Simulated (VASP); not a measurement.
**Zr2AlC: the relaxed cell at several levels**

Aim: relax Zr2AlC with several functionals and dispersion schemes, and compare the cells. The levels: LDA, PBEsol, r2SCAN, r2SCAN + rVV10, vdW-DF-cx, optB88-vdW, PBEsol + D3(BJ) and BLYP + D3(BJ). The start is a computed cell from the Materials Project.

Method: LDA; plane waves and PAW (Zr_sv, Al, C), in the first sound run; inputs show where later runs differ, in VASP 6.6.1.

This is a report of a sequence of runs, with most program output left out.

## (1) Set-up

Before any relaxation, the start is as follows. The structure is hexagonal, space group P6_3/mmc (No. 194). The conventional cell has a = 3.319 Å, b = 3.319 Å, c = 14.582 Å, α = 90.00°, β = 90.00°, γ = 120.00°. Nearest to Zr lie 3 C at 2.30 Å and 3 Al at 3.06 Å. Nearest to Al lie 6 Zr at 3.06 Å. Nearest to C lie 6 Zr at 2.30 Å. Farther neighbours are not listed.

## (2) Relaxation with LDA

Properties are meant for the cell that this level of theory prefers, so cell and atoms are relaxed first (ISIF = 3) until forces and stress are small; EDIFFG sets the threshold. LDA, the lowest rung, knows the local density alone.

Contents of INCAR:

```
SYSTEM = Zr2AlC
PREC = Accurate
ENCUT = 560
EDIFF = 1E-06
NELM = 100
ISMEAR = -1
SIGMA = 0.05
LREAL = .FALSE.
ALGO = Normal
GGA = CA
NBANDS = 39
LASPH = .TRUE.
LORBIT = 11
LWAVE = .FALSE.
LCHARG = .FALSE.
KPAR = 8
IBRION = 2
NSW = 60
ISIF = 3
EDIFFG = -0.01
```

Contents of POSCAR:

```
Zr2AlC
1.0
    3.3194038020      0.0000000000      0.0000000000
   -1.6597019010      2.8746880180      0.0000000000
    0.0000000000      0.0000000000     14.5819578300
Zr Al C
4 2 2
Direct
    0.3333333300      0.6666666700      0.0867560100
    0.6666666700      0.3333333300      0.5867560100
    0.6666666700      0.3333333300      0.9132439900
    0.3333333300      0.6666666700      0.4132439900
    0.3333333300      0.6666666700      0.7500000000
    0.6666666700      0.3333333300      0.2500000000
    0.0000000000      0.0000000000      0.0000000000
    0.0000000000      0.0000000000      0.5000000000
```

Contents of KPOINTS:

```
Automatic mesh
0
Gamma
8 8 2
0 0 0
```

The projector-augmented-wave data sets are Zr_sv, Al and C (PBE family, release 64).

Started as:

```console
mpirun -np 8 vasp_std
```

Wall time 2.8 min (8 MPI ranks of AMD EPYC 7R43, shared host); peak memory 2.6 GiB.

The k-mesh is coarse for a metal. The PAW data sets were made with PBE, though LDA sets exist; this is a small mismatch. The run keeps the 24 symmetry operations of its start, so it cannot find a distortion of lower symmetry.

Relaxation path:

| step | energy less that of the first step (eV) | largest force (eV/Å) | pressure (GPa) | volume (Å³) |
| --- | --- | --- | --- | --- |
| 1 | 0.0000 | 0.3910 | -5.72 | 139.14 |
| 2 | 0.1556 | 1.0519 | 10.48 | 127.01 |
| 3 | -0.0954 | 0.1031 | -0.22 | 134.36 |
| 4 | -0.0954 | 0.1137 | -0.10 | 134.26 |
| 5 | -0.0972 | 0.0099 | 0.00 | 133.95 |

| conventional cell, symmetrised | before | after | change |
| --- | --- | --- | --- |
| a (Å) | 3.319 | 3.274 | -1.4 % |
| b (Å) | 3.319 | 3.274 | -1.4 % |
| c (Å) | 14.582 | 14.428 | -1.1 % |
| volume (Å³/atom) | 17.39 | 16.74 | -3.7 % |

Final coordinates:

```cif
data_structure
_symmetry_space_group_name_H-M 'P 1'
_symmetry_Int_Tables_number 1
_cell_length_a 3.2743
_cell_length_b 3.2743
_cell_length_c 14.4275
_cell_angle_alpha 90.000
_cell_angle_beta 90.000
_cell_angle_gamma 120.000
_cell_volume 133.95
loop_
_atom_site_label
_atom_site_type_symbol
_atom_site_fract_x
_atom_site_fract_y
_atom_site_fract_z
_atom_site_occupancy
Zr1 Zr 0.33333 0.66667 0.08659 1
Zr2 Zr 0.66667 0.33333 0.58659 1
Zr3 Zr 0.66667 0.33333 0.91341 1
Zr4 Zr 0.33333 0.66667 0.41341 1
Al5 Al 0.33333 0.66667 0.75000 1
Al6 Al 0.66667 0.33333 0.25000 1
C7 C 0.00000 0.00000 0.00000 1
C8 C 0.00000 0.00000 0.50000 1
```

This step gave:

| Item | Value |
| --- | --- |
| electrons | 62 |
| bands | 39 |
| irreducible k-points | 20 |
| symmetry operations | 24 |
| free energy (TOTEN) | -71.5911 eV |
| energy at zero smearing | -71.5723 eV |
| Fermi energy | 8.06 eV |
| pressure | -0.002688 GPa |
| metallic | yes |
| SCF cycles over all ionic steps | 51 |

It ends with a largest force of 0.010 eV/Å and a pressure of 0.00 GPa. The conventional cell has a = 3.274 and c = 14.428 Å.

## (3) Relaxation with PBEsol

This step: PBEsol; plane waves and PAW (Zr_sv, Al, C) (VASP 6.6.1).

PBEsol restores the gradient expansion of exchange and is tuned for the cells of solids.

INCAR: that of step 2 with these lines changed.

```diff
@@ -9,3 +9,3 @@
 ALGO = Normal
-GGA = CA
+GGA = PS
 NBANDS = 39
```

POSCAR is that of step 2.

KPOINTS is that of step 2.

Started as:

```console
mpirun -np 8 vasp_std
```

Run time: 3.1 min. Hardware: 8 MPI ranks; peak memory 3.1 GiB.

The PAW data sets were made with PBE, which is usual practice but a small mismatch for other functionals.

Step by step:

| step | energy less that of the first step (eV) | largest force (eV/Å) | pressure (GPa) | volume (Å³) |
| --- | --- | --- | --- | --- |
| 1 | 0.0000 | 0.2668 | -3.34 | 139.14 |
| 2 | 0.0481 | 0.5500 | 5.62 | 131.98 |
| 3 | -0.0332 | 0.0321 | -0.06 | 136.29 |
| 4 | -0.0332 | 0.0383 | 0.00 | 136.24 |
| 5 | -0.0339 | 0.0067 | 0.05 | 136.11 |

| conventional cell, symmetrised | before | after | change |
| --- | --- | --- | --- |
| a (Å) | 3.319 | 3.291 | -0.8 % |
| b (Å) | 3.319 | 3.291 | -0.8 % |
| c (Å) | 14.582 | 14.509 | -0.5 % |
| volume (Å³/atom) | 17.39 | 17.01 | -2.2 % |

Final coordinates:

```
Zr Al C
1.0
     3.29133    0.00000    0.00000
    -1.64566    2.85037    0.00000
     0.00000    0.00000   14.50878
Zr Al C
4 2 2
Direct
  0.33333 0.66667 0.08651
  0.66667 0.33333 0.58651
  0.66667 0.33333 0.91349
  0.33333 0.66667 0.41349
  0.33333 0.66667 0.75000
  0.66667 0.33333 0.25000
  0.00000 0.00000 0.00000
  0.00000 0.00000 0.50000
```

This step gave:

* free energy (TOTEN): -69.4320 eV
* energy at zero smearing: -69.4135 eV
* Fermi energy: 8.041 eV
* pressure: 0.04633 GPa
* SCF cycles over all ionic steps: 50

It ends at 17.01 Å³/atom, -2.2 % from the start, with 0.05 GPa left. The conventional cell has a = 3.291 and c = 14.509 Å.

## (4) Relaxation with r2SCAN

This step: r2SCAN; plane waves and PAW (Zr_sv, Al, C) (VASP 6.6.1).

r2SCAN adds the kinetic-energy density, costs more than a GGA and is run with LASPH.

INCAR: that of step 3 with these lines changed.

```diff
@@ -9,5 +9,5 @@
 ALGO = Normal
-GGA = PS
+METAGGA = R2SCAN
+LASPH = .TRUE.
 NBANDS = 39
-LASPH = .TRUE.
 LORBIT = 11
```

POSCAR is that of step 3.

KPOINTS is that of step 3.

Started as:

```console
mpirun -np 8 vasp_std
```

The job ended after 6.8 min (8 MPI ranks; peak memory 3 GiB; 54 min of CPU time).

The steps of the relaxation:

| step | energy less that of the first step (eV) | largest force (eV/Å) | pressure (GPa) | volume (Å³) |
| --- | --- | --- | --- | --- |
| 1 | 0.0000 | 0.0402 | 0.03 | 139.14 |
| 2 | -0.0002 | 0.0005 | -0.12 | 139.22 |
| 3 | -0.0002 | 0.0003 | -0.11 | 139.21 |
| 4 | -0.0002 | 0.0035 | 0.06 | 139.01 |

| conventional cell, symmetrised | before | after | change |
| --- | --- | --- | --- |
| a (Å) | 3.319 | 3.320 | +0.0 % |
| b (Å) | 3.319 | 3.320 | +0.0 % |
| c (Å) | 14.582 | 14.564 | -0.1 % |
| volume (Å³/atom) | 17.39 | 17.38 | -0.1 % |

The relaxed structure:

```cif
data_structure
_symmetry_space_group_name_H-M 'P 1'
_symmetry_Int_Tables_number 1
_cell_length_a 3.3199
_cell_length_b 3.3199
_cell_length_c 14.5636
_cell_angle_alpha 90.000
_cell_angle_beta 90.000
_cell_angle_gamma 120.000
_cell_volume 139.01
loop_
_atom_site_label
_atom_site_type_symbol
_atom_site_fract_x
_atom_site_fract_y
_atom_site_fract_z
_atom_site_occupancy
Zr1 Zr 0.33333 0.66667 0.08697 1
Zr2 Zr 0.66667 0.33333 0.58696 1
Zr3 Zr 0.66667 0.33333 0.91304 1
Zr4 Zr 0.33333 0.66667 0.41303 1
Al5 Al 0.33333 0.66667 0.75000 1
Al6 Al 0.66667 0.33333 0.25000 1
C7 C 0.00000 0.00000 0.00000 1
C8 C 0.00000 0.00000 0.50000 1
```

It ends at 17.38 Å³/atom, -0.1 % from the start, with 0.06 GPa left. The conventional cell has a = 3.320 and c = 14.564 Å.

## (5) Relaxation with r2SCAN + rVV10

This step: r2SCAN with rVV10; plane waves and PAW (Zr_sv, Al, C) (VASP 6.6.1).

LUSE_VDW switches on a nonlocal correlation term for dispersion.

INCAR: that of step 4 with these lines changed.

```diff
@@ -10,2 +10,6 @@
 METAGGA = R2SCAN
+LUSE_VDW = .TRUE.
+IVDW_NL = 2
+BPARAM = 11.95
+CPARAM = 0.0093
 LASPH = .TRUE.
```

POSCAR is that of step 4.

KPOINTS is that of step 4.

Started as:

```console
mpirun -np 8 vasp_std
```

It took 21 min on 8 MPI ranks; peak memory 5.7 GiB.

Step by step:

| step | energy less that of the first step (eV) | largest force (eV/Å) | pressure (GPa) | volume (Å³) |
| --- | --- | --- | --- | --- |
| 1 | 0.0000 | 0.0466 | -0.64 | 139.14 |
| 2 | 0.0000 | 0.0987 | 0.81 | 137.75 |
| 3 | -0.0015 | 0.0722 | 0.08 | 138.45 |
| 4 | -0.0020 | 0.0029 | 0.00 | 138.37 |
| 5 | -0.0020 | 0.0006 | 0.00 | 138.36 |
| 6 | -0.0021 | 0.0008 | 0.00 | 138.35 |

| conventional cell, symmetrised | before | after | change |
| --- | --- | --- | --- |
| a (Å) | 3.319 | 3.314 | -0.2 % |
| b (Å) | 3.319 | 3.314 | -0.2 % |
| c (Å) | 14.582 | 14.545 | -0.3 % |
| volume (Å³/atom) | 17.39 | 17.29 | -0.6 % |

The relaxed structure:

```xyz
8
Lattice="3.3141 0.0000 0.0000 -1.6571 2.8701 0.0000 0.0000 0.0000 14.5452" Properties=species:S:1:pos:R:3 pbc="T T T"
Zr    0.0000    1.9134    1.2670
Zr    1.6571    0.9567    8.5396
Zr    1.6571    0.9567   13.2782
Zr    0.0000    1.9134    6.0056
Al    0.0000    1.9134   10.9089
Al    1.6571    0.9567    3.6363
C     0.0000    0.0000    0.0000
C     0.0000    0.0000    7.2726
```

It ends at 17.29 Å³/atom, -0.6 % from the start, with 0.00 GPa left. The conventional cell has a = 3.314 and c = 14.545 Å. Against plain r2SCAN, the dispersion term moves a by -0.2 % and c by -0.1 %.

## (6) Relaxation with vdW-DF-cx

This step: vdW-DF-cx; plane waves and PAW (Zr_sv, Al, C) (VASP 6.6.1).

vdW-DF-cx takes its exchange from the same plasmon model as its correlation.

INCAR: that of step 5 with these lines changed.

```diff
@@ -9,7 +9,5 @@
 ALGO = Normal
-METAGGA = R2SCAN
+GGA = CX
+AGGAC = 0
 LUSE_VDW = .TRUE.
-IVDW_NL = 2
-BPARAM = 11.95
-CPARAM = 0.0093
 LASPH = .TRUE.
```

POSCAR is that of step 5.

KPOINTS is that of step 5.

Started as:

```console
mpirun -np 8 vasp_std
```

Elapsed: 16 min, on 8 MPI ranks; peak memory 6.6 GiB.

It ends at 17.13 Å³/atom, -1.5 % from the start, with 0.03 GPa left. The conventional cell has a = 3.300 and c = 14.532 Å.

## (7) Relaxation with optB88-vdW

This step: optB88-vdW; plane waves and PAW (Zr_sv, Al, C) (VASP 6.6.1).

optB88-vdW pairs nonlocal correlation with a B88-type exchange refitted to the binding of molecular dimers.

INCAR: that of step 6 with these lines changed.

```diff
@@ -9,5 +9,7 @@
 ALGO = Normal
-GGA = CX
+GGA = BO
 AGGAC = 0
 LUSE_VDW = .TRUE.
+PARAM1 = 0.1833333333
+PARAM2 = 0.22
 LASPH = .TRUE.
```

POSCAR is that of step 6.

KPOINTS is that of step 6.

Started as:

```console
mpirun -np 8 vasp_std
```

Elapsed: 19 min, on 8 MPI ranks; peak memory 6.6 GiB; 2.6 h of CPU time.

It ends at 17.44 Å³/atom, +0.3 % from the start, with -0.03 GPa left. The conventional cell has a = 3.328 and c = 14.540 Å.

## (8) Relaxation with PBEsol + D3(BJ)

This step: PBEsol with D3(BJ); plane waves and PAW (Zr_sv, Al, C) (VASP 6.6.1).

A dispersion term adds the long-range attraction that semilocal functionals lack. D3 with Becke-Johnson damping keeps a finite attraction at short range.

INCAR: that of step 7 with these lines changed.

```diff
@@ -9,9 +9,6 @@
 ALGO = Normal
-GGA = BO
-AGGAC = 0
-LUSE_VDW = .TRUE.
-PARAM1 = 0.1833333333
-PARAM2 = 0.22
+GGA = PS
+IVDW = 12
+NBANDS = 39
 LASPH = .TRUE.
-NBANDS = 39
 LORBIT = 11
```

POSCAR is that of step 7.

KPOINTS is that of step 7.

Started as:

```console
mpirun -np 8 vasp_std
```

The job ended after 5.4 min (8 MPI ranks; peak memory 3.1 GiB; 43 min of CPU time).

Dispersion corrections of this kind ignore metallic screening and tend to overbind metals.

It ends at 16.53 Å³/atom, -5.0 % from the start, with 0.03 GPa left. The conventional cell has a = 3.262 and c = 14.350 Å. Against plain PBEsol, the dispersion term moves a by -0.9 % and c by -1.1 %.

## (9) Relaxation with BLYP + D3(BJ)

This step: BLYP with D3(BJ); plane waves and PAW (Zr_sv, Al, C) (VASP 6.6.1).

BLYP comes from molecular chemistry and underbinds dense solids.

INCAR: that of step 8 with these lines changed.

```diff
@@ -9,4 +9,12 @@
 ALGO = Normal
-GGA = PS
+GGA = B5
+ALDAX = 1
+AGGAX = 1
+AGGAC = 1
+ALDAC = 0
 IVDW = 12
+VDW_S6 = 1
+VDW_S8 = 2.6996
+VDW_A1 = 0.4298
+VDW_A2 = 4.2359
 NBANDS = 39
```

POSCAR is that of step 8.

KPOINTS is that of step 8.

Started as:

```console
mpirun -np 8 vasp_std
```

Elapsed: 11 min, on 8 MPI ranks; peak memory 3.2 GiB.

It ends at 16.82 Å³/atom, -3.3 % from the start, with 0.01 GPa left. The conventional cell has a = 3.298 and c = 14.281 Å.

## (10) The cells as a table

This step: relaxed cells at several levels; plane waves and PAW (VASP 6.6.1).

Derived from the runs above.

Lengths are those of the conventional cell; cost is the wall time of each run, as given at its step, times its ranks, without the set-up around it. Results by level, by row:

| level | volume (Å³/atom) | change from the start (%) | a (Å) | c (Å) | cost (core minutes) |
| --- | --- | --- | --- | --- | --- |
| LDA | 16.74 | -3.7 | 3.274 | 14.43 | 22.1 |
| PBEsol | 17.01 | -2.2 | 3.291 | 14.51 | 24.5 |
| r2SCAN | 17.38 | -0.1 | 3.32 | 14.56 | 54.7 |
| r2SCAN + rVV10 | 17.29 | -0.6 | 3.314 | 14.54 | 168 |
| vdW-DF-cx | 17.13 | -1.5 | 3.3 | 14.53 | 127 |
| optB88-vdW | 17.44 | 0.3 | 3.328 | 14.54 | 154 |
| PBEsol + D3(BJ) | 16.53 | -5 | 3.262 | 14.35 | 42.8 |
| BLYP + D3(BJ) | 16.82 | -3.3 | 3.298 | 14.28 | 86.4 |

## (11) Outcome

- volume, LDA: 16.74 Å³/atom
- volume, PBEsol: 17.01 Å³/atom
- volume, r2SCAN: 17.38 Å³/atom
- volume, r2SCAN + rVV10: 17.29 Å³/atom
- volume, vdW-DF-cx: 17.13 Å³/atom
- volume, optB88-vdW: 17.44 Å³/atom
- volume, PBEsol + D3(BJ): 16.53 Å³/atom
- volume, BLYP + D3(BJ): 16.82 Å³/atom

For Zr2AlC the levels give volumes between 16.53 Å³/atom (PBEsol + D3(BJ)) and 17.44 Å³/atom (optB88-vdW), a spread of 5.5 %, while the cost of the finished runs spans a factor of 7.6. The costs hold the number of ionic steps as well as the price of the functional. Adding rVV10 to r2SCAN changes the volume by -0.5 % (a by -0.2 % and c by -0.1 %). Adding D3(BJ) to PBEsol changes the volume by -2.9 % (a by -0.9 % and c by -1.1 %). Pairwise corrections of the D and TS kind ignore the screening in a metal, so they may overbind here. Within 0.02 Å all end in space group P6_3/mmc; the runs can't lower the symmetry of the start. The k-sampling is coarse for a metal, so the Fermi level, pressures and the shape of the cell carry errors. Each is a single relaxation on the plane waves of the start cell, so larger changes of volume carry a basis-set error that was not tested here. Zero-point and thermal expansion are not included.

[Lines on the potential files, build, host, timing and source positions are cut from VASP's logs without a mark.]

[Logs are printed without paths, hosts, clocks, repeated set-up lines and the standing remarks that a program may print on its own settings, such as how far it seeks lower states.]

[Hosts, paths, dates, database ids (printed as entryN), source tags and the programs' standing remarks are cut or masked in the printed files.]

[A measured line is paired with the nearest computed mode of its activity, which favours agreement.]

[In band tables of VASP the shares of atoms and orbitals are scaled to a sum of 1 inside the atoms' spheres.]
